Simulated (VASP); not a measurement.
# Ru6N in VASP: further runs

Ru6N is run at these levels: LDA; tasks: single point.

Program: VASP 6.6.1. These are calculated values, not measurements. Logs are shortened: lines on timing, memory, paths and dates and some standing lists are left out, and cuts for length are marked.

## Step 1: The cell of the first run

The cell holds a slab with vacuum, 14 atoms: a = 5.348 Å, b = 5.348 Å, c = 24.326 Å, α = 90.00°, β = 90.00°, γ = 120.00°.

## Step 2: Single point, LDA

The input, INCAR:

```
ALGO = Normal
DIPOL = 0.5 0.5 0.458
EDIFF = 1E-6
ENCUT = 520
IDIPOL = 3
ISIF = 2
ISMEAR = 0
LASPH = T
LCHARG = T
LDIPOL = T
LELF = T
LREAL = F
LVACPOTAV = T
LVHAR = T
LWAVE = F
NBANDS = 102
NELM = 60
PREC = Accurate
SIGMA = 0.1
```

The input, KPOINTS:

```
k-points
0
Gamma
  6 6 1
```

The input, POSCAR:

```
Ru6N
1.0
    5.3477711783      0.0000000000      0.0000000000
   -2.6738855892      4.6313056940      0.0000000000
    0.0000000000      0.0000000000     24.3264228674
Ru N
12 2
Direct
    0.1666666667      0.3333333333      0.3494142993
    0.1666666667      0.8333333333      0.3494142993
    0.6666666667      0.3333333333      0.3494142993
    0.6666666667      0.8333333333      0.3494142993
    0.3332864813      0.1666432407      0.4327957204
    0.3333333333      0.6666666667      0.4351172986
    0.8333567593      0.1666432407      0.4327957204
    0.8333567593      0.6667135187      0.4327957204
    0.1647866629      0.3295733257      0.5180414036
    0.1647866629      0.8352133371      0.5180414036
    0.6666666667      0.3333333333      0.5158909153
    0.6704266743      0.8352133371      0.5180414036
    0.0000000000      0.0000000000      0.5848819945
    0.0000000000      0.0000000000      0.6314487727
```

Potentials or basis: VASP PAW LDA potentials, release 64 (Ru_pv, N).

Started as:

```bash
cat potpaw_LDA.64/Ru_pv/POTCAR potpaw_LDA.64/N/POTCAR > POTCAR
mpirun -np 1 vasp_std > vasp.out
```

OUTCAR:

```text
EDIFF = 1E-6
   ENCUT = 520
   ISIF = 2
   ISMEAR = 0
   LASPH = T
   LREAL = F
   NELM = 60
   PREC = Accurate

 ion  position               nearest neighbor table
   1  0.167  0.333  0.349-   5 2.55   7 2.55   6 2.59   4 2.67   4 2.67   2 2.67   2 2.67   3 2.67
                             3 2.67
   2  0.167  0.833  0.349-   5 2.55   8 2.55   6 2.59   3 2.67   3 2.67   1 2.67   1 2.67   4 2.67
                             4 2.67
   3  0.667  0.333  0.349-   7 2.55   8 2.55   5 2.55   2 2.67   2 2.67   4 2.67   4 2.67   1 2.67
                             1 2.67
   4  0.667  0.833  0.349-   8 2.55   7 2.55   6 2.59   1 2.67   1 2.67   3 2.67   3 2.67   2 2.67
                             2 2.67
   5  0.333  0.167  0.433-  11 2.54   1 2.55   2 2.55   3 2.55   9 2.58  10 2.58   8 2.67   7 2.67
                             8 2.67   7 2.67   6 2.67   6 2.67
   6  0.333  0.667  0.435-  10 2.55   9 2.55  12 2.55   2 2.59   1 2.59   4 2.59   7 2.67   7 2.67
                             5 2.67   5 2.67   8 2.67   8 2.67
   7  0.833  0.167  0.433-  11 2.54   4 2.55   1 2.55   3 2.55  12 2.58   9 2.58   8 2.67   5 2.67
                             8 2.67   5 2.67   6 2.67   6 2.67
   8  0.833  0.667  0.433-  11 2.54   4 2.55   2 2.55   3 2.55  12 2.58  10 2.58   5 2.67   7 2.67
                             5 2.67   7 2.67   6 2.67   6 2.67
   9  0.165  0.330  0.518-  13 2.23   6 2.55   5 2.58   7 2.58  12 2.64  10 2.64  11 2.67  11 2.67
                            12 2.70  10 2.70
  10  0.165  0.835  0.518-  13 2.23   6 2.55   5 2.58   8 2.58   9 2.64  12 2.64  11 2.67  11 2.67
                             9 2.70  12 2.70
  11  0.667  0.333  0.516-   7 2.54   8 2.54   5 2.54  10 2.67  10 2.67  12 2.67  12 2.67   9 2.67
                             9 2.67
  12  0.670  0.835  0.518-  13 2.23   6 2.55   8 2.58   7 2.58   9 2.64  10 2.64  11 2.67  11 2.67
                             9 2.70  10 2.70
  13  0.000  0.000  0.585-  14 1.13   9 2.23  12 2.23  10 2.23
  14  0.000  0.000  0.631-  13 1.13

  LATTYP: Found a hexagonal cell.
 ALAT       =     5.3477711783
 C/A-ratio  =     4.5488900060

  Lattice vectors:

 A1 = (   5.3477711783,   0.0000000000,   0.0000000000)
 A2 = (  -2.6738855892,   4.6313056940,   0.0000000000)
 A3 = (   0.0000000000,   0.0000000000,  24.3264228674)

Analysis of symmetry for initial positions (statically):
=====================================================================
 Subroutine PRICEL returns:
 Original cell was already a primitive cell.

 Routine SETGRP: Setting up the symmetry group for a
 hexagonal supercell.

 Subroutine GETGRP returns: Found  6 space group operations
 (whereof  6 operations were pure point group operations)
 out of a pool of 24 trial point group operations.

The static configuration has the point symmetry C_3v.

Analysis of symmetry for dynamics (positions and initial velocities):
=====================================================================
 Subroutine PRICEL returns:
 Original cell was already a primitive cell.

 Routine SETGRP: Setting up the symmetry group for a
 hexagonal supercell.

 Subroutine GETGRP returns: Found  6 space group operations
 (whereof  6 operations were pure point group operations)
 out of a pool of 24 trial point group operations.

The dynamic configuration has the point symmetry C_3v.

 Subroutine INISYM returns: Found  6 space group operations
 (whereof  6 operations are pure point group operations),
 and found     1 'primitive' translations

----------------------------------------------------------------------------------------

                                     Primitive cell

  volume of cell :     602.4965

  direct lattice vectors                    reciprocal lattice vectors
     5.347771178  0.000000000  0.000000000     0.186993790  0.107960915  0.000000000
    -2.673885589  4.631305694  0.000000000     0.000000000  0.215921830  0.000000000
     0.000000000  0.000000000 24.326422867     0.000000000  0.000000000  0.041107565

  length of vectors
     5.347771178  5.347771178 24.326422867     0.215921830  0.215921830  0.041107565

  position of ions in fractional coordinates (direct lattice)
     0.166666667  0.333333333  0.349414299
     0.166666667  0.833333333  0.349414299
     0.666666667  0.333333333  0.349414299
     0.666666667  0.833333333  0.349414299
     0.333286481  0.166643241  0.432795720
     0.333333333  0.666666667  0.435117299
[... 48 lines left out ...]
 ===========================================

 Found      7 irreducible k-points:

 Following reciprocal coordinates:
            Coordinates               Weight
  0.000000  0.000000  0.000000      1.000000
  0.166667  0.000000  0.000000      6.000000
  0.333333  0.000000  0.000000      6.000000
  0.500000  0.000000  0.000000      3.000000
  0.166667  0.166667  0.000000      6.000000
  0.333333  0.166667  0.000000     12.000000
  0.333333  0.333333  0.000000      2.000000
   k-points           NKPTS =      7   k-points in BZ     NKDIM =      7   number of bands    NBANDS=    102
   number of dos      NEDOS =    301   number of ions     NIONS =     14
   total plane-waves  NPLWV = 307200
   dimension x,y,z NGX =    40 NGY =   40 NGZ =  192
   dimension x,y,z NGXF=    80 NGYF=   80 NGZF=  384
   ions per type =              12   2
   NGX,Y,Z   is equivalent  to a cutoff of  12.43, 12.43, 13.12 a.u.
   NGXF,Y,Z  is equivalent  to a cutoff of  24.87, 24.87, 26.24 a.u.
 SYSTEM =  unknown system
   PREC   = accura    normal or accurate (medium, high low for compatibility)
   ISTART =      0    job   : 0-new  1-cont  2-samecut
   ICHARG =      2    charge: 1-file 2-atom 10-const
   ISPIN  =      1    spin polarized calculation?
   LNONCOLLINEAR =      F non collinear calculations
   LSORBIT =      F    spin-orbit coupling
   LASPH  =      T    aspherical Exc in radial PAW
   ENCUT  =  520.0 eV  38.22 Ry    6.18 a.u.   9.94  9.94 45.23*2*pi/ulx,y,z
   NELM   =     60;   NELMIN=  2; NELMDL= -5     # of ELM steps
   EDIFF  = 0.1E-05   stopping-criterion for ELM
   LREAL  =      F    real-space projection
   EDIFFG = 0.1E-04   stopping-criterion for IOM
   NSW    =      0    number of steps for IOM
   IBRION =     -1    ionic relax: 0-MD 1-quasi-New 2-CG
   NFREE  =      0    steps in history (QN), initial steepest desc. (CG)
   ISIF   =      2    stress and relaxation
   ISYM   =      2    0-nonsym 1-usesym 2-fastsym
   POTIM  = 0.5000    time-step for ionic-motion
   TEBEG  =    0.0;   TEEND  =   0.0 temperature during run
   PSTRESS=    0.0 pullay stress
   NELECT =     178.0000    total number of electrons
   NUPDOWN=      -1.0000    fix difference up-down
   EMIN   =  10.00;   EMAX   =-10.00  energy-range for DOS
   EFERMI =   0.00;   METHOD = LEGACY
   ISMEAR =     0;   SIGMA  =   0.10  broadening in eV -4-tet -1-fermi 0-gaus
   EFERMI_NEDOS =   21; number of points for ismear=-14 and -15
   IALGO  =     38    algorithm
   IMIX   =      4    mixing-type and parameters
     AMIX     =   0.40;   BMIX     =  1.00
     AMIX_MAG =   1.60;   BMIX_MAG =  1.00
  volume/ion in A,a.u.               =      43.04       290.42
  Fermi-wavevector in a.u.,A,eV,Ry     =   1.090343  2.060450 16.175271  1.188849
  Thomas-Fermi vector in A             =   2.226566
   LORBIT       =      0    0 simple, 1 ext, 2 COOP (PROOUT), +10 PAW based schemes
   GGA     = CA    functional components
   LHFCALC =     F    Hartree Fock is set to
   AEXX    =    0.0000 exact exchange contribution
   IVDW    =     0    specifies the selected vdW correction
   LEPSILON=     F    determine dielectric tensor
   LRPA    =     F    only Hartree local field effects (RPA)
 non-spin polarized calculation
 Gauss-broadening in eV      SIGMA  =   0.10
  energy-cutoff  :      520.00
  volume of cell :      602.50
 maximum number of plane-waves:     16256
 NGX is ok and might be reduce to    40
   NGX = 19   NGY = 19   NGZ = 91

 dipolmoment           0.000000      0.000000     -0.001722 electrons x Angstroem

 number of electron     178.0000023 magnetization

 dipolmoment           0.000000      0.000000      0.009678 electrons x Angstroem

 Free energy of the ion-electron system (eV)
  ---------------------------------------------------
  ext. energy  EPLUGINS =         0.00000000
  ---------------------------------------------------
  free energy    TOTEN  =      -136.83641970 eV

  energy without entropy =     -136.76043138  energy(sigma->0) =     -136.79842554

 E-fermi :  -0.1053     XC(G=0):  -5.0026

 val. band max:       -0.1194827130   @ k =   0.1667   0.0000   0.0000
 cond. band min:      -0.0779161942   @ k =   0.3333   0.0000   0.0000
 fundamental gap:      0.0415665188
 Fermi energy:        -0.1053457364

 k-point     1 :       0.0000    0.0000    0.0000
  band No.  band energies     occupation
      1     -44.0557      2.00000
      2     -43.9796      2.00000
      3     -43.9796      2.00000
      4     -43.9050      2.00000
      5     -43.7563      2.00000
      6     -43.7563      2.00000
[... 717 lines left out ...]
    100       0.7600      0.00000
    101       0.7833      0.00000
 [bands above 101 left out]

------------------------ aborting loop because EDIFF is reached ----------------------------------------

  FORCE on cell =-STRESS in cart. coord.  units (eV):
  Direction    XX          YY          ZZ          XY          YZ          ZX
  --------------------------------------------------------------------------------------
  -------------------------------------------------------------------------------------
  Total       -9.7613216     -9.7613216      2.0599271      0.0000000     -0.0000000     -0.0000000
  in kB      -25.9576092    -25.9576092      5.4778220      0.0000000     -0.0000000     -0.0000000
  external PRESSURE =     -15.4791321 kB  Pullay stress =       0.0000000 kB

 VOLUME and BASIS-vectors are now :
 -----------------------------------------------------------------------------
  energy-cutoff  :      520.00
  volume of cell :      602.50
      direct lattice vectors                 reciprocal lattice vectors
     5.347771178  0.000000000  0.000000000     0.186993790  0.107960915  0.000000000
    -2.673885589  4.631305694  0.000000000     0.000000000  0.215921830  0.000000000
     0.000000000  0.000000000 24.326422867     0.000000000  0.000000000  0.041107565

 POSITION                                       TOTAL-FORCE (eV/Angst)
 -----------------------------------------------------------------------------------
      0.00000      1.54377      8.50000         0.000000     -0.170024     -0.081050
     -1.33694      3.85942      8.50000        -0.147245      0.085012     -0.081050
      2.67389      1.54377      8.50000         0.000000      0.000000     -0.037366
      1.33694      3.85942      8.50000         0.147245      0.085012     -0.081050
      1.33675      0.77178     10.52837        -0.001090     -0.000629      0.006086
     -0.00000      3.08754     10.58485         0.000000      0.000000     -0.010321
      4.01102      0.77178     10.52837         0.001090     -0.000629      0.006086
      2.67389      3.08775     10.52837        -0.000000      0.001259      0.006086
      0.00000      1.52635     12.60209        -0.000000      0.012262      0.060956
     -1.35202      3.86813     12.60209         0.010619     -0.006131      0.060956
      2.67389      1.54377     12.54978         0.000000      0.000000      0.079114
      1.35202      3.86813     12.60209        -0.010619     -0.006131      0.060956
      0.00000      0.00000     14.22809         0.000000      0.000000     -0.950265
      0.00000      0.00000     15.36089         0.000000      0.000000      0.960863
 -----------------------------------------------------------------------------------
    total drift:                               -0.000001      0.000001     -0.004843

  FREE ENERGIE OF THE ION-ELECTRON SYSTEM (eV)
  ---------------------------------------------------
  free  energy   TOTEN  =      -136.8364196979 eV

  energy  without entropy=     -136.7604313816  energy(sigma->0) =     -136.79842554

 vacuum level on the upper side and lower side of the slab         5.359         5.288
```

Wall time 19 min (1 thread of Intel Xeon Platinum 8375C at 2.90GHz (Ice Lake), shared host); peak memory 0.62 GiB.

What came out:

* Free energy: -136.8364 eV
* Largest force: 0.961 eV/Å
* Band gap on the k mesh: zero (bands 89 and 90 overlap by 0.91 eV)

Forces on the atoms (eV/Å):
```
Ru   0.000 -0.170 -0.081
Ru  -0.147  0.085 -0.081
Ru   0.000  0.000 -0.037
Ru   0.147  0.085 -0.081
Ru  -0.001 -0.001  0.006
Ru   0.000  0.000 -0.010
Ru   0.001 -0.001  0.006
Ru   0.000  0.001  0.006
Ru   0.000  0.012  0.061
Ru   0.011 -0.006  0.061
Ru   0.000  0.000  0.079
Ru  -0.011 -0.006  0.061
N    0.000  0.000 -0.950
N    0.000  0.000  0.961
```

Caveat: the standard files for N, O and F lose accuracy on very short bonds.

## Step 3: Single point, LDA

The input, INCAR:

```
SYSTEM = Ru6N
ALGO = Normal ; DIPOL = 0.5 0.5 0.458
EDIFF = 1E-6 ; ENCUT = 520
IDIPOL = 3 ; ISIF = 2
ISMEAR = 0 ; LASPH = .True.
LCHARG = .False. ; LDIPOL = .True.
LREAL = .False. ; LWAVE = .False.
NBANDS = 102 ; NELM = 60
PREC = Accurate ; SIGMA = 0.1
```

The input, KPOINTS:

```
k-points
0
Gamma
  6 6 1
  0 0 0
```

The input, POSCAR:

```
Ru6N
1.0
    5.3477711783      0.0000000000      0.0000000000
   -2.6738855892      4.6313056940      0.0000000000
    0.0000000000      0.0000000000     24.3264228674
Ru N
12 2
Direct
    0.1666666667      0.3333333333      0.3494142993
    0.1666666667      0.8333333333      0.3494142993
    0.6666666667      0.3333333333      0.3494142993
    0.6666666667      0.8333333333      0.3494142993
    0.3357832991      0.1642167009      0.4332504321
    0.3357832991      0.6715665982      0.4332504321
    0.8284334018      0.1642167009      0.4332504321
    0.8333333333      0.6666666667      0.4331299637
    0.1666666667      0.3333333333      0.5153156808
    0.1657468246      0.8328734123      0.5186272051
    0.6671265877      0.3342531754      0.5186272051
    0.6671265877      0.8328734123      0.5186272051
    0.8333333333      0.6666666667      0.5825063132
    0.8333333333      0.6666666667      0.6293487160
```

Potentials or basis: VASP PAW LDA potentials, release 64 (Ru_pv, N).

Started as:

```bash
cat potpaw_LDA.64/Ru_pv/POTCAR potpaw_LDA.64/N/POTCAR > POTCAR
mpirun -np 1 vasp_std > vasp.out
```

Wall time 18 min (1 thread of Intel Xeon Platinum 8375C at 2.90GHz (Ice Lake), shared host); peak memory 0.63 GiB.

It converged, with:

```
Free energy            : -136.8120 eV
Largest force          : 0.886 eV/Å
Band gap on the k mesh : zero (bands 89 and 90 overlap by 0.87 eV)
```

Forces on the atoms (eV/Å):
```
Ru   0.000  0.000  0.008
Ru  -0.225 -0.130 -0.095
Ru   0.000  0.260 -0.095
Ru   0.225 -0.130 -0.095
Ru  -0.004  0.002  0.013
Ru   0.000 -0.004  0.013
Ru   0.004  0.002  0.013
Ru   0.000  0.000 -0.009
Ru   0.000  0.000  0.073
Ru   0.015  0.009  0.054
Ru   0.000 -0.017  0.054
Ru  -0.015  0.009  0.054
N    0.000  0.000 -0.871
N    0.000  0.000  0.886
```

Levels at points of the mesh, in eV from the Fermi level:
| k point | band 87 | band 88 | band 89 | band 90 | band 91 | band 92 |
| --- | --- | --- | --- | --- | --- | --- |
| (0.00, 0.00, 0.00) | 0.33 | 0.48 | 0.48 | 0.76 | 1.01 | 1.01 |
| (0.50, 0.00, 0.00) | -0.69 | -0.54 | -0.49 | -0.39 | -0.39 | -0.21 |

Caveat: the standard files for N, O and F lose accuracy on very short bonds.

The gap in the log of VASP goes by the Fermi energy; the results here count the filled bands.